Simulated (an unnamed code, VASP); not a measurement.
**Zr2SiGeTe2: VASP beside the unnamed code**

One calculation is typed for both programs; each brings its own data sets. How far apart do they land? The two relaxations start from unlike cells of this crystal (the structure described is the unnamed code's start), so only their ends are compared.

Main program and level: unnamed code; plane waves, with VASP 6.6.1 beside it; PBE.

The structure was built from a prototype and need not be the compound's stable phase.

## (1) Starting point

It takes space group P-4m2 (No. 115, tetragonal). Conventional cell: a = 3.830 Å, b = 3.830 Å, c = 8.519 Å, α = 90.00°, β = 90.00°, γ = 90.00°. Nearest to Te lie 5 Zr at 2.90 to 3.23 Å. Zr has 2 Si at 2.86 Å and 2 Ge at 2.86 Å and 5 Te at 2.90 to 3.23 Å nearest. Nearest to Ge lie 4 Si at 2.71 Å and 4 Zr at 2.86 Å. Nearest to Si lie 4 Ge at 2.71 Å and 4 Zr at 2.86 Å. As first built, before any earlier steps moved the atoms or strained the cell (in the runner's words): half of the Ge replaced by Si in the P4/nmm structure of ZrGeTe. Farther neighbours and most contacts between anions are not listed.

## (2) the unnamed code: relaxation of cell and atoms, PBE

The unnamed code runs on its default PAW (the set named soft_2) files.

The relaxed volume is the usual yardstick between codes: in a stiff, nearly cubic crystal its relative difference is about their pressure difference at one cell divided by the bulk modulus.

Input file input.yaml:

```yaml
crystal:
  lattice:
    - [3.82983995, 0.0, 0.0]
    - [0.0, 3.82983995, 0.0]
    - [0.0, 0.0, 8.51857055]
  atoms:
    - { symbol: Te, position: [0.5, 0.0, 0.372] }
    - { symbol: Te, position: [0.0, 0.5, 0.628] }
    - { symbol: Zr, position: [0.5, 0.0, 0.751] }
    - { symbol: Zr, position: [0.0, 0.5, 0.249] }
    - { symbol: Ge, position: [0.0, 0.0, 0.0] }
    - { symbol: Si, position: [0.5, 0.5, 0.0] }
kpoints:
  mp_grid: { grid: [6, 6, 3] }
scf:
  occupations: { method: fermi_dirac, width: 0.05 }
hamiltonian:
  xc: pbe
  pseudopotentials: { kind: paw }
output:
  forces: true
  stress: true
relax:
  f_tol: 0.02
  max_steps: 50
  cell: {}
```

Started as:

```
$ dft run input.yaml --threads 2 --pin off --max-ram 5120MiB --backend cpu --events-out ev --progress --plain --runs-dir out
```

Numbers of over 12 decimals in the logs are rounded to 6 here.

What it wrote:

```text
Engine: dft, aarch64-unknown-linux-gnu
Pseudopotentials: kind: paw
Pseudopotential: Te, paw, valence charge 16, recommended cutoff 420 eV (normal), Te.paw
Pseudopotential: Zr, paw, valence charge 12, recommended cutoff 420 eV (normal), Zr.paw
Pseudopotential: Ge, paw, valence charge 14, recommended cutoff 420 eV (normal), Ge.paw
Pseudopotential: Si, paw, valence charge 4, recommended cutoff 420 eV (normal), Si.paw
Functional definition: PBE
  parameter kappa = 0.804
  parameter beta = 0.066725
  exchange = pbe_x(kappa = kappa, mu = beta*pi^2/3)
  correlation = pbe_c(beta = beta)
Crystal: 6 atoms, lattice volume = 124.948 Å³
Basis set: ecut = 420 eV, 2421 PW (Γ), exchange–correlation on 54×54×120 points (8 copies of the dense FFT grid, shifted against one another)
Bands: 45, of which v1, the nominal top of the filled ones, is band 37 counted from 1 (36 counted from 0)
Symmetry: 8 space group operations
Space group: P-4m2 (ITA 115), of the structure as read, at distance tolerance 5.0e-5 Å
k-points: 20 of 108 (time reversal used)
Non-local potential: Te, projectors of the file, l = 0: 2, l = 1: 2, l = 2: 2, l = 3: 2
Non-local potential: Zr, projectors of the file, l = 0: 3, l = 1: 2, l = 2: 2, l = 3: 2
Non-local potential: Ge, projectors of the file, l = 0: 2, l = 1: 2, l = 2: 3, l = 3: 1
Non-local potential: Si, projectors of the file, l = 0: 2, l = 1: 2, l = 2: 2
PAW form: soft (Blöchl's): semilocal exchange-correlation on the pseudo side does not see the compensation charge
PAW one-centre angular grid: Te, 590 points (default); XC on 64 Gauss nodes
PAW one-centre angular grid: Zr, 590 points (default); XC on 64 Gauss nodes
PAW one-centre angular grid: Ge, 590 points (default); XC on 64 Gauss nodes
PAW one-centre angular grid: Si, 110 points (default); XC on 64 Gauss nodes
Initial density: superposition of atomic densities (neutral atoms: chi_scale 0, normalization atom), corrected by the library's trained network
Initial wavefunctions: pseudopotential atomic-orbital guess
Functional: x = pbe(κ = 0.804, μ = 0.219515), c = pbe(β = 0.066725)
SCF iter   1: F=—  HF=-27262.995931 eV  |F-HF|=—  |Δ(HF+E_count)|=         —  Δρ=3.38e-3  dr2=2.29e-2  ethr=1.77e-3  ⟨swp⟩=7.0  Hψ=3822  notcnv=0
preconditioner: auto → Kerker (q_TF=auto, 2.500 Å⁻¹)  [metal: Δε(μ)=0.033 eV  Ē_g=7.178 eV  σ=0.050 eV  W_gap=0.16  n_scr=38 (ndim 8)  ℏωp=17.6 eV  f_vac=0.000  D(μ)=1.66/eV (n_scr^D=4)]
SCF iter   2: F=—  HF=-27262.996832 eV  |F-HF|=—  |Δ(HF+E_count)|=   9.00e-4  Δρ=1.98e-3  dr2=8.93e-3  ethr=3.09e-5  ⟨swp⟩=1.8  Hψ=1102  notcnv=0  defer=7
SCF iter   3: F=—  HF=-27262.998155 eV  |F-HF|=—  |Δ(HF+E_count)|=   1.32e-3  Δρ=3.99e-4  dr2=8.52e-4  ethr=1.21e-5  ⟨swp⟩=2.0  Hψ=1050  notcnv=0  defer=7
SCF iter   4: F=—  HF=-27262.998033 eV  |F-HF|=—  |Δ(HF+E_count)|=   1.23e-4  Δρ=1.62e-4  dr2=1.52e-4  ethr=1.15e-6  ⟨swp⟩=2.0  Hψ=1242  notcnv=0  defer=7
SCF iter   5: F=—  HF=-27262.998007 eV  |F-HF|=—  |Δ(HF+E_count)|=   2.57e-5  Δρ=1.04e-4  dr2=3.15e-5  ethr=2.05e-7  ⟨swp⟩=2.0  Hψ=1221  notcnv=0  defer=7
SCF iter   6: F=—  HF=-27262.998036 eV  |F-HF|=—  |Δ(HF+E_count)|=   2.91e-5  Δρ=5.45e-5  dr2=6.64e-6  ethr=4.26e-8  ⟨swp⟩=2.0  Hψ=1252  notcnv=0  defer=7
SCF iter   7: F=—  HF=-27262.998036 eV  |F-HF|=—  |Δ(HF+E_count)|=   3.90e-7  Δρ=1.35e-5  dr2=3.18e-7  ethr=8.98e-9  ⟨swp⟩=2.0  Hψ=1241  notcnv=0  defer=7
SCF iter   8: F=-27262.998037 eV  HF=-27262.998037 eV  |F-HF|=5.20e-9  |Δ(HF+E_count)|=   6.78e-8  Δρ=3.57e-6  dr2=1.98e-8  ethr=1.35e-10  ⟨swp⟩=4.2  Hψ=2974  notcnv=0
SCF 1 converged in 8 iterations: F = -27262.998037 eV  dr2 = 1.98e-8
  greatest PAW one-centre occupation: 0.998 electrons in one spin orbital (limit 2), on the Ge atom at site 4 (counted from 0), in its partial waves of l = 2
relax step   1: F+E_penalty+E_count = -27262.99803652 eV  Δ(F+E_penalty+E_count) = +0.000e0 eV  max|allowed force component| = 6.342e-1 eV/Å  Δτ_max = 0.0000 Å  P = +3.555 GPa  Ω = 124.948 Å³  (8 SCF iters, dr2 threshold 1.00e-7 eV, accepted)
[...]
relax step  16: F+E_penalty+E_count = -27263.22116930 eV  Δ(F+E_penalty+E_count) = -2.008e-3 eV  max|allowed force component| = 3.212e-2 eV/Å  Δτ_max = 0.0372 Å  P = +0.098 GPa  Ω = 143.598 Å³  energy of the carried Pulay correction = -8.268e-4 eV  (7 SCF iters, dr2 threshold 1.21e-7 eV, accepted)
[...]
relax step  17: F+E_penalty+E_count = -27263.22129423 eV  Δ(F+E_penalty+E_count) = -1.249e-4 eV  max|allowed force component| = 2.773e-3 eV/Å  Δτ_max = 0.0106 Å  P = +0.003 GPa  Ω = 144.248 Å³  energy of the carried Pulay correction = -9.652e-4 eV  (6 SCF iters, dr2 threshold 6.45e-8 eV, accepted)
[...]
relax step  18: F+E_penalty+E_count = -27263.22125720 eV  Δ(F+E_penalty+E_count) = +3.703e-5 eV  max|allowed force component| = 1.712e-3 eV/Å  Δτ_max = 0.0052 Å  P = +0.004 GPa  Ω = 144.513 Å³  energy of the carried Pulay correction = -1.023e-3 eV  (8 SCF iters, accepted)
[...]
relax step  19: F+E_penalty+E_count = -27263.22235242 eV  Δ(F+E_penalty+E_count) = -1.095e-3 eV  max|allowed force component| = 1.654e-3 eV/Å  Δτ_max = 0.0000 Å  P = +0.000 GPa  Ω = 144.513 Å³  stress off target by 1.80e-2 GPa  SCF on the basis re-selected at this cell (its energy is not comparable with the rows above)  (8 SCF iters)
basis re-selected at this cell: Δ(F+E_penalty+E_count) = -1.095e-3 eV, ΔP = -0.004 GPa vs the last step (what re-selecting the basis moved, of the pressure what is left beyond the Pulay correction that the steps carried, after the strain that the cell walked since its last selection, with what the two solves' SCF thresholds leave and, on support functions, any second-order correction that the steps lacked; it is no m [...]
SCF converged after 8 iterations
Free energy (F): -27263.222352 eV
Harris-Foulkes:  -27263.222352 eV  (|F-HF|=0.00e0)
Internal energy: -27263.219076 eV  (E = F + TS)
E sigma→0 (E₀):  -27263.220714 eV
Entropy (-TS):   -0.003277 eV (-0.546 meV/atom)
Fermi energy:    10.998176 eV
--- Per-component energies (eV) ---
  E_band       = -808.230696
  E_kinetic    = 1180.790095
  E_local      = -6634.420837  (includes V_loc(G=0)·N_el)
  E_nonlocal   = -16.549693
  E_hartree    = 3302.270610
  E_xc         = -705.282946
  E_vxc        = -705.210535  (∫ρ·V_xc dr)
  E_paw        = -17766.028868  (= ΣΔE_a)
  E_vpaw       = -1237.381027  (= ΣTr[D̂ρ^β])
  E_aug_tail   = 0.000011  (compensation charges beyond the density's cutoff)
  E_ewald      = -6623.997448
  E_smearing   = -0.003277  (= −TS)
  E_closure    = 0.000000  (closes the sum)
  Σ components = -27263.222352   (vs F -27263.222352, Δ=0.00e0)
--- Forces (eV/Å), atoms counted from 1 ---
  atom   1  Te     0.00000000     0.00000000     0.00063629
  atom   2  Te     0.00000000     0.00000000    -0.00063629
  atom   3  Zr     0.00000000     0.00000000    -0.00165392
  atom   4  Zr     0.00000000     0.00000000     0.00165392
  atom   5  Ge    -0.00000000     0.00000000    -0.00000000
  atom   6  Si     0.00000000     0.00000000     0.00000000
  max |Σ_I F_I| component: 1.52e-17 eV/Å
--- Stress (GPa, compression-positive) ---
       -0.008540       0.000000       0.000000
        0.000000      -0.008540       0.000000
        0.000000       0.000000       0.018020
  P = ⅓ Tr σ = 0.0003 GPa (0.003 kbar)
--- Relaxed structure (17 steps of the walk, 16 accepted, 2 SCFs on fresh bases) ---
  F+E_penalty+E_count = -27263.22235242 eV   max|allowed force component| = 1.654e-3 eV/Å   (the final SCF, on the basis selected at the relaxed cell)
  cell:  # Å, volume = 144.5131 Å³
    - [3.727151, 0, -3.206382161878713e-17]
    - [0, 3.727151, 0]
    - [-7.131836581376033e-17, 0, 10.402867]
  atoms:
    - { symbol: Te, position: [0.5, 0, 0.336520] }
    - { symbol: Te, position: [-2.1903898465360447e-18, 0.5, 0.663480] }
    - { symbol: Zr, position: [0.5, 0, 0.793366] }
    - { symbol: Zr, position: [2.6155226240683996e-18, 0.5, 0.206634] }
    - { symbol: Ge, position: [0, 0, 7.472110745505661e-19] }
    - { symbol: Si, position: [0.5, 0.5, 7.472110745505686e-19] }
```

Elapsed: 94 s, on 2 threads of Arm Neoverse V2, shared host; peak memory 0.46 GiB.

## (3) VASP: relaxation of cell and atoms, PBE

Its own start cell and the same functional, mesh and smearing now go to VASP, with its own data sets.

Lines of VASP's logs that name or quote its potential files are left out.

Input file INCAR:

```
SYSTEM = Zr2SiGeTe2
PREC = Accurate
ENCUT = 500
EDIFF = 1E-07
NELM = 120
ISMEAR = -1
SIGMA = 0.05
LREAL = .FALSE.
ALGO = Normal
GGA = PE
NBANDS = 33
LASPH = .TRUE.
LORBIT = 11
LWAVE = .FALSE.
LCHARG = .FALSE.
ISIF = 3
IBRION = 2
NSW = 80
EDIFFG = -0.005
GGA_COMPAT = .FALSE.
NELMIN = 4
KPAR = 2
```

Input file POSCAR:

```
Zr2SiGeTe2
1.0
    3.7286710808      0.0000000000      0.0000000000
    0.0000000000      3.7286710808      0.0000000000
    0.0000000000      0.0000000000     10.2693732643
Te Zr Ge Si
2 2 1 1
Direct
    0.5000000000      0.0000000000      0.3404730306
    0.0000000000      0.5000000000      0.6595268520
    0.5000000000      0.0000000000      0.7907145879
    0.0000000000      0.5000000000      0.2092852947
    0.0000000000      0.0000000000      0.0000000000
    0.5000000000      0.5000000000      0.0000000000
```

Input file KPOINTS:

```
Automatic mesh
0
Gamma
6 6 3
0 0 0
```

PAW data sets: Te, Zr_sv, Ge_d and Si (PBE family, release 64).

Started as:

```
$ mpirun -np 2 vasp_std
```

What it wrote:

```text
[banner, memory and clock lines left out]
running    2 mpi-ranks, on    1 nodes
 distrk:  each k-point on    1 cores,    2 groups
 distr:  one band on    1 cores,    1 groups

 POSCAR found type information on POSCAR TeZrGeSi
 POSCAR found :  4 types and       6 ions
 LDA part: xc-table for (Slater+PW92), standard interpolation
 POSCAR, INCAR and KPOINTS ok, starting setup
 FFT: planning ... GRIDC
 FFT: planning ... GRID_SOFT
 FFT: planning ... GRID
 WAVECAR not read
 entering main loop
       N       E                     dE             d eps       ncg     rms          rms(c)
DAV:   1     0.520526099475E+03    0.52053E+03   -0.25177E+04  1633   0.227E+03
DAV:   2     0.346180452652E+02   -0.48591E+03   -0.47556E+03  1379   0.694E+02
DAV:   3    -0.348644748651E+02   -0.69483E+02   -0.68669E+02  1916   0.154E+02
DAV:   4    -0.401883223487E+02   -0.53238E+01   -0.53065E+01  2104   0.435E+01
DAV:   5    -0.404342226725E+02   -0.24590E+00   -0.24585E+00  2000   0.695E+00    0.183E+01
DAV:   6    -0.381592218325E+02    0.22750E+01   -0.99685E+00  1801   0.258E+01    0.736E+00
DAV:   7    -0.381027143678E+02    0.56507E-01   -0.11260E+00  1780   0.591E+00    0.247E+00
DAV:   8    -0.380977874545E+02    0.49269E-02   -0.12431E-01  1991   0.209E+00    0.999E-01
DAV:   9    -0.380971346405E+02    0.65281E-03   -0.90269E-03  1877   0.507E-01    0.631E-01
DAV:  10    -0.380975620526E+02   -0.42741E-03   -0.26597E-03  1821   0.364E-01    0.883E-02
DAV:  11    -0.380974430112E+02    0.11904E-03   -0.10900E-03  1966   0.153E-01    0.328E-02
DAV:  12    -0.380974597432E+02   -0.16732E-04   -0.81675E-05  1877   0.502E-02    0.304E-02
DAV:  13    -0.380974628230E+02   -0.30798E-05   -0.72639E-06  1742   0.176E-02    0.119E-02
DAV:  14    -0.380974633398E+02   -0.51684E-06   -0.21310E-06  1624   0.586E-03    0.507E-03
DAV:  15    -0.380974635281E+02   -0.18828E-06   -0.22799E-07  1350   0.343E-03    0.784E-04
DAV:  16    -0.380974635404E+02   -0.12285E-07   -0.36421E-08  1170   0.111E-03
   1 F= -.38097464E+02 E0= -.38095847E+02  d E =-.380975E+02
[... from here on, the cycles between the ionic steps are left out ...]
   2 F= -.38097504E+02 E0= -.38095852E+02  d E =-.400427E-04
   3 F= -.38097505E+02 E0= -.38095859E+02  d E =-.411601E-04
   4 F= -.38097535E+02 E0= -.38095869E+02  d E =-.302166E-04
   9 F= -.38097677E+02 E0= -.38095999E+02  d E =-.649904E-04
  10 F= -.38097753E+02 E0= -.38096076E+02  d E =-.140304E-03
  11 F= -.38097855E+02 E0= -.38096183E+02  d E =-.242287E-03
  12 F= -.38097827E+02 E0= -.38096166E+02  d E =-.214465E-03
  13 F= -.38097879E+02 E0= -.38096213E+02  d E =-.267009E-03
  14 F= -.38097901E+02 E0= -.38096235E+02  d E =-.212870E-04
  15 F= -.38097949E+02 E0= -.38096284E+02  d E =-.691337E-04
  16 F= -.38097974E+02 E0= -.38096313E+02  d E =-.945614E-04
 curvature:  -8.57 expect dE=-0.896E-04 dE for cont linesearch -0.240E-05
 ZBRENT: bracketing found
 ZBRENT: interpolating
 opt :   0.7168  next Energy=   -38.097977 (dE=-0.976E-04)
 bond charge predicted
       N       E                     dE             d eps       ncg     rms          rms(c)
DAV:   1    -0.380981187339E+02   -0.14469E-03   -0.12436E-02  1412   0.821E-01    0.950E-02
DAV:   2    -0.380980163575E+02    0.10238E-03   -0.67551E-04  1608   0.200E-01    0.426E-02
DAV:   3    -0.380979794946E+02    0.36863E-04   -0.71375E-05  1930   0.634E-02    0.227E-02
DAV:   4    -0.380979744594E+02    0.50352E-05   -0.18809E-05  1963   0.190E-02    0.970E-03
DAV:   5    -0.380979749375E+02   -0.47802E-06   -0.62714E-06  2126   0.117E-02    0.798E-03
DAV:   6    -0.380979758649E+02   -0.92741E-06   -0.96319E-07  1624   0.578E-03    0.205E-03
DAV:   7    -0.380979762479E+02   -0.38307E-06   -0.13859E-07   938   0.344E-03    0.763E-04
DAV:   8    -0.380979762369E+02    0.11040E-07   -0.44213E-08   707   0.154E-03
  17 F= -.38097976E+02 E0= -.38096315E+02  d E =-.967396E-04
 curvature: -10.92 expect dE=-0.850E-04 dE for cont linesearch -0.540E-06
 trial: gam=-0.07323 g(F)=  0.321E-05 g(S)=  0.457E-05 ort = 0.204E-04 (trialstep = 0.211E+00)
 search vector abs. value=  0.501E-04
 reached required accuracy - stopping structural energy minimisation
```

From OUTCAR (step 3):

```text
ion  position               nearest neighbor table
   1  0.500  0.000  0.340-   4 2.96   4 2.96   4 2.96   4 2.96
   2  0.000  0.500  0.660-   3 2.96   3 2.96   3 2.96   3 2.96
   3  0.500  0.000  0.791-   5 2.85   6 2.85   6 2.85   5 2.85   2 2.96   2 2.96   2 2.96   2 2.96

  LATTYP: Found a simple tetragonal cell.
 ALAT       =     3.7286710808
 C/A-ratio  =     2.7541644306

 Subroutine GETGRP returns: Found  8 space group operations
 (whereof  8 operations were pure point group operations)

The static configuration has the point symmetry D_2d.

 Found     20 irreducible k-points:

   k-points           NKPTS =     20   k-points in BZ     NKDIM =     20   number of bands    NBANDS=     33

   dimension x,y,z NGX =    28 NGY =   28 NGZ =   80
   dimension x,y,z NGXF=    56 NGYF=   56 NGZF=  160

   ENCUT  =  500.0 eV  36.75 Ry    6.06 a.u.   6.80  6.80 18.72*2*pi/ulx,y,z

   NELECT =      54.0000    total number of electrons

 k-points in reciprocal lattice and weights: Automatic mesh
   0.00000000  0.00000000  0.00000000       0.009
   0.16666667  0.00000000  0.00000000       0.037
   0.33333333  0.00000000  0.00000000       0.037
   0.50000000  0.00000000  0.00000000       0.019
   0.16666667  0.16666667  0.00000000       0.037
   0.33333333  0.16666667  0.00000000       0.074
   0.50000000  0.16666667  0.00000000       0.037
   0.33333333  0.33333333  0.00000000       0.037
   0.50000000  0.33333333  0.00000000       0.037
[...]
0.50000000  0.33333333  0.33333333       0.074
   0.50000000  0.50000000  0.33333333       0.019

 average (electrostatic) potential at core
       1 -86.7039       2 -86.7039       3 -76.5990       4 -76.5990       5 -71.2682
       6 -81.7204

 E-fermi :   7.4955

 k-point     1 :       0.0000    0.0000    0.0000
  band No.  band energies     occupation
    ...
     23       6.1340      2.00000
     24       6.3912      2.00000
     25       6.3912      2.00000
     26       6.4826      2.00000
     27       6.4826      2.00000
     28       8.2394      0.00000
     29       9.0410      0.00000
     30       9.2866      0.00000
     31       9.3374      0.00000
     32       9.4083      0.00000
    ...

 k-point     2 :       0.1667    0.0000    0.0000
  band No.  band energies     occupation
    ...
     23       5.9338      2.00000
     24       6.3028      2.00000
     25       6.3118      2.00000
     26       6.3705      2.00000
     27       6.7302      2.00000
     28       8.6493      0.00000
     29       8.6960      0.00000
     30       9.1017      0.00000
     31       9.3859      0.00000
     32       9.6315      0.00000
    ...

 k-point     3 :       0.3333    0.0000    0.0000
  band No.  band energies     occupation
    ...
     23       6.0405      2.00000
     24       6.1496      2.00000
     25       6.1654      2.00000
     26       6.3996      2.00000
     27       6.8071      2.00000
     28       7.9475      0.00024
     29       8.2957      0.00000
     30       9.5473      0.00000
     31       9.8513      0.00000
     32      10.0240      0.00000
    ...

  Total        0.0155719      0.0155719     -0.0091500      0.0000000      0.0000000      0.0000000
  in kB        0.1731328      0.1731328     -0.1017324      0.0000000      0.0000000      0.0000000
  external PRESSURE =       0.0815110 kB  Pullay stress =       0.0000000 kB

  energy-cutoff  :      500.00
  volume of cell :      144.10
      direct lattice vectors                 reciprocal lattice vectors
     3.726816610  0.000000000  0.000000000     0.268325519  0.000000000 -0.000000000
     0.000000000  3.726816610  0.000000000     0.000000000  0.268325519  0.000000000
     0.000000000  0.000000000 10.375229981    -0.000000000 -0.000000000  0.096383406

 POSITION                                       TOTAL-FORCE (eV/Angst)
 -----------------------------------------------------------------------------------
      1.86341      0.00000      3.50294        -0.000000      0.000000     -0.004095
      0.00000      1.86341      6.87228         0.000000     -0.000000      0.004095
      1.86341      0.00000      8.22502        -0.000000      0.000000     -0.004060
      0.00000      1.86341      2.15021         0.000000      0.000000      0.004060
      0.00000      0.00000      0.00000        -0.000000      0.000000      0.000000
      1.86341      1.86341      0.00000         0.000000     -0.000000      0.000000
 -----------------------------------------------------------------------------------
    total drift:                               -0.000000     -0.000000      0.002479

  FREE ENERGIE OF THE ION-ELECTRON SYSTEM (eV)
  ---------------------------------------------------
  free  energy   TOTEN  =       -38.0979762369 eV

  energy  without entropy=      -38.0946536255  energy(sigma->0) =      -38.09631493

 reached required accuracy - stopping structural energy minimisation

 total charge
# of ion       s       p       d       tot
------------------------------------------
    1        1.366   2.063   0.032   3.460
    2        1.366   2.063   0.032   3.460
    3        2.149   5.975   1.629   9.753
    4        2.149   5.975   1.629   9.753
    5        1.123   1.265  10.038  12.425
    6        0.771   0.853   0.000   1.624
--------------------------------------------------
tot          8.923  18.192  13.360  40.474

[... 3 further parts left out ...]
```

## (4) Comparison

Known differences besides the potentials themselves: the data sets hold 74 valence electrons in the unnamed code (on its default PAW (the set named soft_2) files) and 54 in VASP; the cutoff is 420 eV in the unnamed code and 500 eV in VASP; the unnamed code adds a Pulay correction to the stress that steers its cell, VASP none. Total energies have different zeros and are not compared.

The two programs side by side:

| quantity | unnamed code | VASP | difference |
| --- | --- | --- | --- |
| volume (Å³) | 144.51 | 144.10 | +0.28 % |
| edge a after relaxation, in the typed setting (Å) | 3.727 | 3.727 | +0.01 % |
| edge c after relaxation, in the typed setting (Å) | 10.403 | 10.375 | +0.27 % |

## (5) Summary of results

| Quantity | Value |
| --- | --- |
| difference in volume (relaxation of cell and atoms, PBE) | 0.28 % |

In words: The difference in volume is 0.28 % (relaxation of cell and atoms, PBE), within the 1.2 % picked in this series as the mark of a large difference, as far as the stopping tolerances let one tell. The data sets hold unlike numbers of valence electrons (74 in the unnamed code and 54 in VASP), so part of the differences may come from the potentials. How closely two codes agree says nothing of how well the functional describes the real material.

[Lines on the potential files, build, host, timing and source positions are cut from VASP's logs without a mark.]

[Logs are printed without paths, hosts, clocks, repeated set-up lines and the standing remarks that a program may print on its own settings, such as how far it seeks lower states.]

[Hosts, paths, dates, database ids (printed as entryN), source tags and the programs' standing remarks are cut or masked in the printed files.]

[VASP runs that did not converge can be left out without a line of their own.]
